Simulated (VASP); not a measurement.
# MnRh (Pm-3m) in VASP: a series of runs

Runs on MnRh. Level: PBEsol. Tasks: single point.

Program: VASP 6.6.1. These are calculated values, not measurements. Logs are shortened: lines on timing, memory, paths and dates and some standing lists are left out, and cuts for length are marked.

### Step 1. The cell of the first run

Symmetry: Pm-3m, No. 221, cubic system. The conventional cell has a = 3.218 Å, b = 3.218 Å, c = 3.218 Å, α = 90.00°, β = 90.00°, γ = 90.00°. Mn (site symmetry m-3m) has 8 Rh at 2.79 Å and 6 Mn at 3.22 Å within 3.7 Å. Within 3.7 Å of Rh (site symmetry m-3m) lie 8 Mn at 2.79 Å and 6 Rh at 3.22 Å.

### Step 2. Single point, PBEsol, collinear spin, ferromagnetic start (16.66 Å³/atom)

Input file INCAR:

```
  ALGO = Normal
  EDIFF = 1E-7
  ENCUT = 520
  GGA = PS
  ISIF = 2
  ISMEAR = 0
  ISPIN = 2
  LASPH = T
  LCHARG = T
  LELF = T
  LMAXMIX = 4
  LORBIT = 11
  LREAL = F
  LVHAR = T
  LWAVE = F
  MAGMOM = 1.05 0.3
  NBANDS = 25
  NELM = 150
  NUPDOWN = 1.35
  PREC = Accurate
  SIGMA = 0.15
```

Input file KPOINTS:

```
k-points
0
Gamma
  16 16 16
```

Input file POSCAR:

```
MnRh
1.0
    3.2181906685      0.0000000000      0.0000000000
    0.0000000000      3.2181906685      0.0000000000
    0.0000000000      0.0000000000      3.2181906685
Mn Rh
1 1
Direct
    0.0000000000      0.0000000000      0.0000000000
    0.5000000000      0.5000000000      0.5000000000
```

Potentials or basis: VASP PAW PBE potentials, release 64 (Mn_pv, Rh_pv).

Started as:

```sh
> cat potpaw_PBE.64/Mn_pv/POTCAR potpaw_PBE.64/Rh_pv/POTCAR > POTCAR
> mpirun -np 1 vasp_std > vasp.out
```

OUTCAR:

```text
EDIFF = 1E-7
   ENCUT = 520
   GGA = PS
   ISIF = 2
   ISMEAR = 0
   ISPIN = 2
   LASPH = T
   LORBIT = 11
   LREAL = F
   NELM = 150
   NUPDOWN = 1.35
   PREC = Accurate

 ion  position               nearest neighbor table
   1  0.000  0.000  0.000-   2 2.79   2 2.79   2 2.79   2 2.79   2 2.79   2 2.79   2 2.79   2 2.79

   2  0.500  0.500  0.500-   1 2.79   1 2.79   1 2.79   1 2.79   1 2.79   1 2.79   1 2.79   1 2.79

  LATTYP: Found a simple cubic cell.
 ALAT       =     3.2181906685

  Lattice vectors:

 A1 = (   3.2181906685,   0.0000000000,   0.0000000000)
 A2 = (   0.0000000000,   3.2181906685,   0.0000000000)
 A3 = (   0.0000000000,   0.0000000000,   3.2181906685)

Analysis of symmetry for initial positions (statically):
=====================================================================
 Subroutine PRICEL returns:
 Original cell was already a primitive cell.

 Routine SETGRP: Setting up the symmetry group for a
 simple cubic supercell.

 Subroutine GETGRP returns: Found 48 space group operations
 (whereof 48 operations were pure point group operations)
 out of a pool of 48 trial point group operations.

The static configuration has the point symmetry O_h .

Analysis of symmetry for dynamics (positions and initial velocities):
=====================================================================
 Subroutine PRICEL returns:
 Original cell was already a primitive cell.

 Routine SETGRP: Setting up the symmetry group for a
 simple cubic supercell.

 Subroutine GETGRP returns: Found 48 space group operations
 (whereof 48 operations were pure point group operations)
 out of a pool of 48 trial point group operations.

The dynamic configuration has the point symmetry O_h .

Analysis of structural, dynamic, and magnetic symmetry:
=====================================================================
 Subroutine PRICEL returns:
 Original cell was already a primitive cell.

 Routine SETGRP: Setting up the symmetry group for a
 simple cubic supercell.

 Subroutine GETGRP returns: Found 48 space group operations
 (whereof 48 operations were pure point group operations)
 out of a pool of 48 trial point group operations.

The overall configuration has the point symmetry O_h .

 Subroutine INISYM returns: Found 48 space group operations
 (whereof 48 operations are pure point group operations),
 and found     1 'primitive' translations

----------------------------------------------------------------------------------------

                                     Primitive cell

  volume of cell :      33.3300

  direct lattice vectors                    reciprocal lattice vectors
     3.218190669  0.000000000  0.000000000     0.310733609  0.000000000  0.000000000
     0.000000000  3.218190669  0.000000000     0.000000000  0.310733609  0.000000000
     0.000000000  0.000000000  3.218190669     0.000000000  0.000000000  0.310733609

  length of vectors
     3.218190669  3.218190669  3.218190669     0.310733609  0.310733609  0.310733609

  position of ions in fractional coordinates (direct lattice)
     0.000000000  0.000000000  0.000000000
     0.500000000  0.500000000  0.500000000

  ion indices of the primitive-cell ions
   primitive index   ion index
                 1           1
                 2           2

----------------------------------------------------------------------------------------

 KPOINTS: k-points

Automatic generation of k-mesh.
 Grid dimensions read from file:
 generate k-points for:   16   16   16

 Generating k-lattice:

  Cartesian coordinates                     Fractional coordinates (reciprocal lattice)
     0.019420851  0.000000000  0.000000000     0.062500000  0.000000000  0.000000000
     0.000000000  0.019420851  0.000000000     0.000000000  0.062500000  0.000000000
     0.000000000  0.000000000  0.019420851     0.000000000  0.000000000  0.062500000

  Length of vectors
     0.019420851  0.019420851  0.019420851

  Shift w.r.t. Gamma in fractional coordinates (k-lattice)
     0.000000000  0.000000000  0.000000000

 Subroutine IBZKPT returns following result:
 ===========================================

 Found    165 irreducible k-points:

 Following reciprocal coordinates:
            Coordinates               Weight
  0.000000  0.000000  0.000000      1.000000
  0.062500  0.000000  0.000000      6.000000
  0.125000  0.000000  0.000000      6.000000
  0.187500  0.000000  0.000000      6.000000
  0.250000  0.000000  0.000000      6.000000
  0.312500  0.000000  0.000000      6.000000
[... 16 lines left out ...]
  0.437500  0.125000  0.000000     24.000000
  0.500000  0.125000  0.000000     12.000000
 [... further k-points ...]
   k-points           NKPTS =    165   k-points in BZ     NKDIM =    165   number of bands    NBANDS=     25
   number of dos      NEDOS =    301   number of ions     NIONS =      2
   total plane-waves  NPLWV =  13824
   dimension x,y,z NGX =    24 NGY =   24 NGZ =   24
   dimension x,y,z NGXF=    48 NGYF=   48 NGZF=   48
   ions per type =               1   1
   NGX,Y,Z   is equivalent  to a cutoff of  12.40, 12.40, 12.40 a.u.
   NGXF,Y,Z  is equivalent  to a cutoff of  24.80, 24.80, 24.80 a.u.
 SYSTEM =  unknown system
   PREC   = accura    normal or accurate (medium, high low for compatibility)
   ISTART =      0    job   : 0-new  1-cont  2-samecut
   ICHARG =      2    charge: 1-file 2-atom 10-const
   ISPIN  =      2    spin polarized calculation?
   LNONCOLLINEAR =      F non collinear calculations
   LSORBIT =      F    spin-orbit coupling
   LASPH  =      T    aspherical Exc in radial PAW
   ENCUT  =  520.0 eV  38.22 Ry    6.18 a.u.   5.98  5.98  5.98*2*pi/ulx,y,z
   NELM   =    150;   NELMIN=  2; NELMDL= -5     # of ELM steps
   EDIFF  = 0.1E-06   stopping-criterion for ELM
   LREAL  =      F    real-space projection
   EDIFFG = 0.1E-05   stopping-criterion for IOM
   NSW    =      0    number of steps for IOM
   IBRION =     -1    ionic relax: 0-MD 1-quasi-New 2-CG
   NFREE  =      0    steps in history (QN), initial steepest desc. (CG)
   ISIF   =      2    stress and relaxation
   ISYM   =      2    0-nonsym 1-usesym 2-fastsym
   POTIM  = 0.5000    time-step for ionic-motion
   TEBEG  =    0.0;   TEEND  =   0.0 temperature during run
   PSTRESS=    0.0 pullay stress
   NELECT =      28.0000    total number of electrons
   NUPDOWN=       1.3500    fix difference up-down
   EMIN   =  10.00;   EMAX   =-10.00  energy-range for DOS
   EFERMI =   0.00;   METHOD = LEGACY
   ISMEAR =     0;   SIGMA  =   0.15  broadening in eV -4-tet -1-fermi 0-gaus
   EFERMI_NEDOS =   21; number of points for ismear=-14 and -15
   IALGO  =     38    algorithm
   IMIX   =      4    mixing-type and parameters
     AMIX     =   0.40;   BMIX     =  1.00
     AMIX_MAG =   1.60;   BMIX_MAG =  1.00
  volume/ion in A,a.u.               =      16.66       112.46
  Fermi-wavevector in a.u.,A,eV,Ry     =   1.544718  2.919093 32.465572  2.386152
  Thomas-Fermi vector in A             =   2.650199
   LORBIT       =     11    0 simple, 1 ext, 2 COOP (PROOUT), +10 PAW based schemes
   GGA     = PS    functional components
   LHFCALC =     F    Hartree Fock is set to
   AEXX    =    0.0000 exact exchange contribution
   IVDW    =     0    specifies the selected vdW correction
   LEPSILON=     F    determine dielectric tensor
   LRPA    =     F    only Hartree local field effects (RPA)
 spin polarized calculation
 Gauss-broadening in eV      SIGMA  =   0.15
  energy-cutoff  :      520.00
  volume of cell :       33.33
 maximum number of plane-waves:       916
 NGX is ok and might be reduce to    24
   NGX = 11   NGY = 11   NGZ = 11

 number of electron      28.0000036 magnetization       1.3500016

 Free energy of the ion-electron system (eV)
  ---------------------------------------------------
  ext. energy  EPLUGINS =         0.00000000
  ---------------------------------------------------
  free energy    TOTEN  =       -16.06649802 eV

  energy without entropy =      -16.00414553  energy(sigma->0) =      -16.03532178

 E-fermi :   7.6820     XC(G=0): -12.3324

 val. band max:        7.6813843035   @ k =   0.5000   0.1875   0.0000
 cond. band min:       6.7300555298   @ k =   0.5000   0.5000   0.0625
 fundamental gap:     -0.9513287736
 Fermi energy:         6.7276629741

 spin component 1

 k-point     1 :       0.0000    0.0000    0.0000
  band No.  band energies     occupation
      1     -41.6550      1.00000
      2     -41.6550      1.00000
      3     -41.6550      1.00000
      4     -38.7380      1.00000
      5     -38.7380      1.00000
      6     -38.7380      1.00000
[... 17 lines left out ...]
     24      26.0010      0.00000
     25      26.0010      0.00000
[... 621 lines left out ...]
      3     -41.6504      1.00000
      4     -38.7947      1.00000
      5     -38.7441      1.00000
      6     -38.7364      1.00000
[... 17 lines left out ...]
     24      23.2866      0.00000
     25      24.4519      0.00000

 [... further k-points ...]

 spin component 2

 k-point     1 :       0.0000    0.0000    0.0000
  band No.  band energies     occupation
      1     -39.4354      1.00000
      2     -39.4354      1.00000
      3     -39.4354      1.00000
      4     -39.2387      1.00000
      5     -39.2387      1.00000
      6     -39.2387      1.00000
[... 17 lines left out ...]
     24      25.9137      0.00000
     25      25.9137      0.00000
[... 621 lines left out ...]
      3     -39.3478      1.00000
      4     -39.3200      1.00000
      5     -39.3126      1.00000
      6     -39.2959      1.00000
[... 17 lines left out ...]
     24      23.3084      0.00000
     25      24.7710      0.00000

 [... further k-points ...]

------------------------ aborting loop because EDIFF is reached ----------------------------------------

  FORCE on cell =-STRESS in cart. coord.  units (eV):
  Direction    XX          YY          ZZ          XY          YZ          ZX
  --------------------------------------------------------------------------------------
  -------------------------------------------------------------------------------------
  Total       -6.9062554     -6.9062554     -6.9062554     -0.0000000      0.0000000     -0.0000000
  in kB     -331.9845744   -331.9845744   -331.9845744     -0.0000000      0.0000000     -0.0000000
  external PRESSURE =    -331.9845744 kB  Pullay stress =       0.0000000 kB

 VOLUME and BASIS-vectors are now :
 -----------------------------------------------------------------------------
  energy-cutoff  :      520.00
  volume of cell :       33.33
      direct lattice vectors                 reciprocal lattice vectors
     3.218190669  0.000000000  0.000000000     0.310733609  0.000000000  0.000000000
     0.000000000  3.218190669  0.000000000     0.000000000  0.310733609  0.000000000
     0.000000000  0.000000000  3.218190669     0.000000000  0.000000000  0.310733609

 POSITION                                       TOTAL-FORCE (eV/Angst)
 -----------------------------------------------------------------------------------
      0.00000      0.00000      0.00000         0.000000      0.000000      0.000000
      1.60910      1.60910      1.60910         0.000000      0.000000      0.000000
 -----------------------------------------------------------------------------------
    total drift:                                0.000000      0.000000     -0.000000

  FREE ENERGIE OF THE ION-ELECTRON SYSTEM (eV)
  ---------------------------------------------------
  free  energy   TOTEN  =       -16.0664980185 eV

  energy  without entropy=      -16.0041455321  energy(sigma->0) =      -16.03532178

 total charge

# of ion       s       p       d       tot
------------------------------------------
    1        0.293   6.191   4.926  11.410
    2        0.350   6.194   6.980  13.524
--------------------------------------------------
tot          0.643  12.385  11.905  24.934

 magnetization (x)

# of ion       s       p       d       tot
------------------------------------------
    1        0.008   0.001   2.157   2.166
    2       -0.036  -0.031  -0.750  -0.817
--------------------------------------------------
tot         -0.028  -0.030   1.408   1.349
```

Run time: 98 s. Hardware: 1 thread of AMD EPYC 9R45 (Zen 5), shared host; peak memory 0.28 GiB.

What came out:

- Free energy: -16.0665 eV
- Pressure: -33.2 GPa
- Net moment: 1.35 μB per cell
- Site moments: Mn +2.17; Rh -0.82 μB
- Valence electrons inside the program's atomic spheres: Mn 11.41; Rh 13.52

Caveat: the cell stands under tension; the PAW data sets were made with another functional, which shifts forces and pressure a little; the total moment is fixed, so each spin has its own Fermi level and the state may be an excited one.

### Step 3. Single point, PBEsol, collinear spin, ferromagnetic start (16.66 Å³/atom)

Input file INCAR:

```
SYSTEM = MnRh
  PREC = Accurate
  ENCUT = 520
  EDIFF = 1E-6
  ISMEAR = 0
  SIGMA = 0.15
  LREAL = .False.
  LASPH = .True.
  NELM = 150
  ALGO = Fast
  ISIF = 2
  LWAVE = .False.
  LCHARG = .True.
  ISPIN = 2
  MAGMOM = 0.35 0.1
  LORBIT = 11
  NUPDOWN = 0.45
  LMAXMIX = 4
  GGA = PS
  LELF = .True.
  LVHAR = .True.
  NBANDS = 25
```

Input file KPOINTS:

```
Automatic mesh
0
Gamma
  16 16 16
  0 0 0
```

POSCAR is that of step 2.

Potentials or basis: VASP PAW PBE potentials, release 64 (Mn_pv, Rh_pv).

Started as:

```sh
> cat potpaw_PBE.64/Mn_pv/POTCAR potpaw_PBE.64/Rh_pv/POTCAR > POTCAR
> mpirun -np 1 vasp_std > vasp.out
```

OUTCAR:

```text
SYSTEM = MnRh
   PREC = Accurate
   ENCUT = 520
   EDIFF = 1E-6
   ISMEAR = 0
   LREAL = .False.
   LASPH = .True.
   NELM = 150
   ISIF = 2
   ISPIN = 2
   LORBIT = 11
   NUPDOWN = 0.45
   GGA = PS

 ion  position               nearest neighbor table
   1  0.000  0.000  0.000-   2 2.79   2 2.79   2 2.79   2 2.79   2 2.79   2 2.79   2 2.79   2 2.79

   2  0.500  0.500  0.500-   1 2.79   1 2.79   1 2.79   1 2.79   1 2.79   1 2.79   1 2.79   1 2.79

  LATTYP: Found a simple cubic cell.
 ALAT       =     3.2181906685

  Lattice vectors:

 A1 = (   3.2181906685,   0.0000000000,   0.0000000000)
 A2 = (   0.0000000000,   3.2181906685,   0.0000000000)
 A3 = (   0.0000000000,   0.0000000000,   3.2181906685)
[... 1561 lines left out ...]
 -----------------------------------------------------------------------------
  energy-cutoff  :      520.00
  volume of cell :       33.33
      direct lattice vectors                 reciprocal lattice vectors
     3.218190669  0.000000000  0.000000000     0.310733609  0.000000000  0.000000000
     0.000000000  3.218190669  0.000000000     0.000000000  0.310733609  0.000000000
     0.000000000  0.000000000  3.218190669     0.000000000  0.000000000  0.310733609

 POSITION                                       TOTAL-FORCE (eV/Angst)
 -----------------------------------------------------------------------------------
      0.00000      0.00000      0.00000         0.000000      0.000000      0.000000
      1.60910      1.60910      1.60910         0.000000      0.000000      0.000000
 -----------------------------------------------------------------------------------
    total drift:                                0.000000      0.000000     -0.000000

  FREE ENERGIE OF THE ION-ELECTRON SYSTEM (eV)
  ---------------------------------------------------
  free  energy   TOTEN  =       -15.7252407804 eV

  energy  without entropy=      -15.6525413330  energy(sigma->0) =      -15.68889106

 total charge

# of ion       s       p       d       tot
------------------------------------------
    1        0.290   6.188   4.934  11.412
    2        0.341   6.190   6.990  13.521
--------------------------------------------------
tot          0.631  12.377  11.924  24.933

 magnetization (x)

# of ion       s       p       d       tot
------------------------------------------
    1        0.001  -0.001   1.023   1.023
    2       -0.016  -0.022  -0.525  -0.563
--------------------------------------------------
tot         -0.015  -0.023   0.498   0.460
```

Wall time 2.3 min (1 thread of AMD EPYC 9R45 (Zen 5), shared host); peak memory 0.28 GiB.

Results:

```yaml
Free_energy: -15.7252 eV
Pressure: -36.4 GPa
Net_moment: 0.45 μB per cell
Site_moments: Mn +1.02; Rh -0.56 μB
Valence_electrons_inside_the_program's_atomic_spheres: Mn 11.41; Rh 13.52
```

Caveat: the cell stands under tension; the PAW data sets were made with another functional, which shifts forces and pressure a little; the total moment is fixed, so each spin has its own Fermi level and the state may be an excited one.
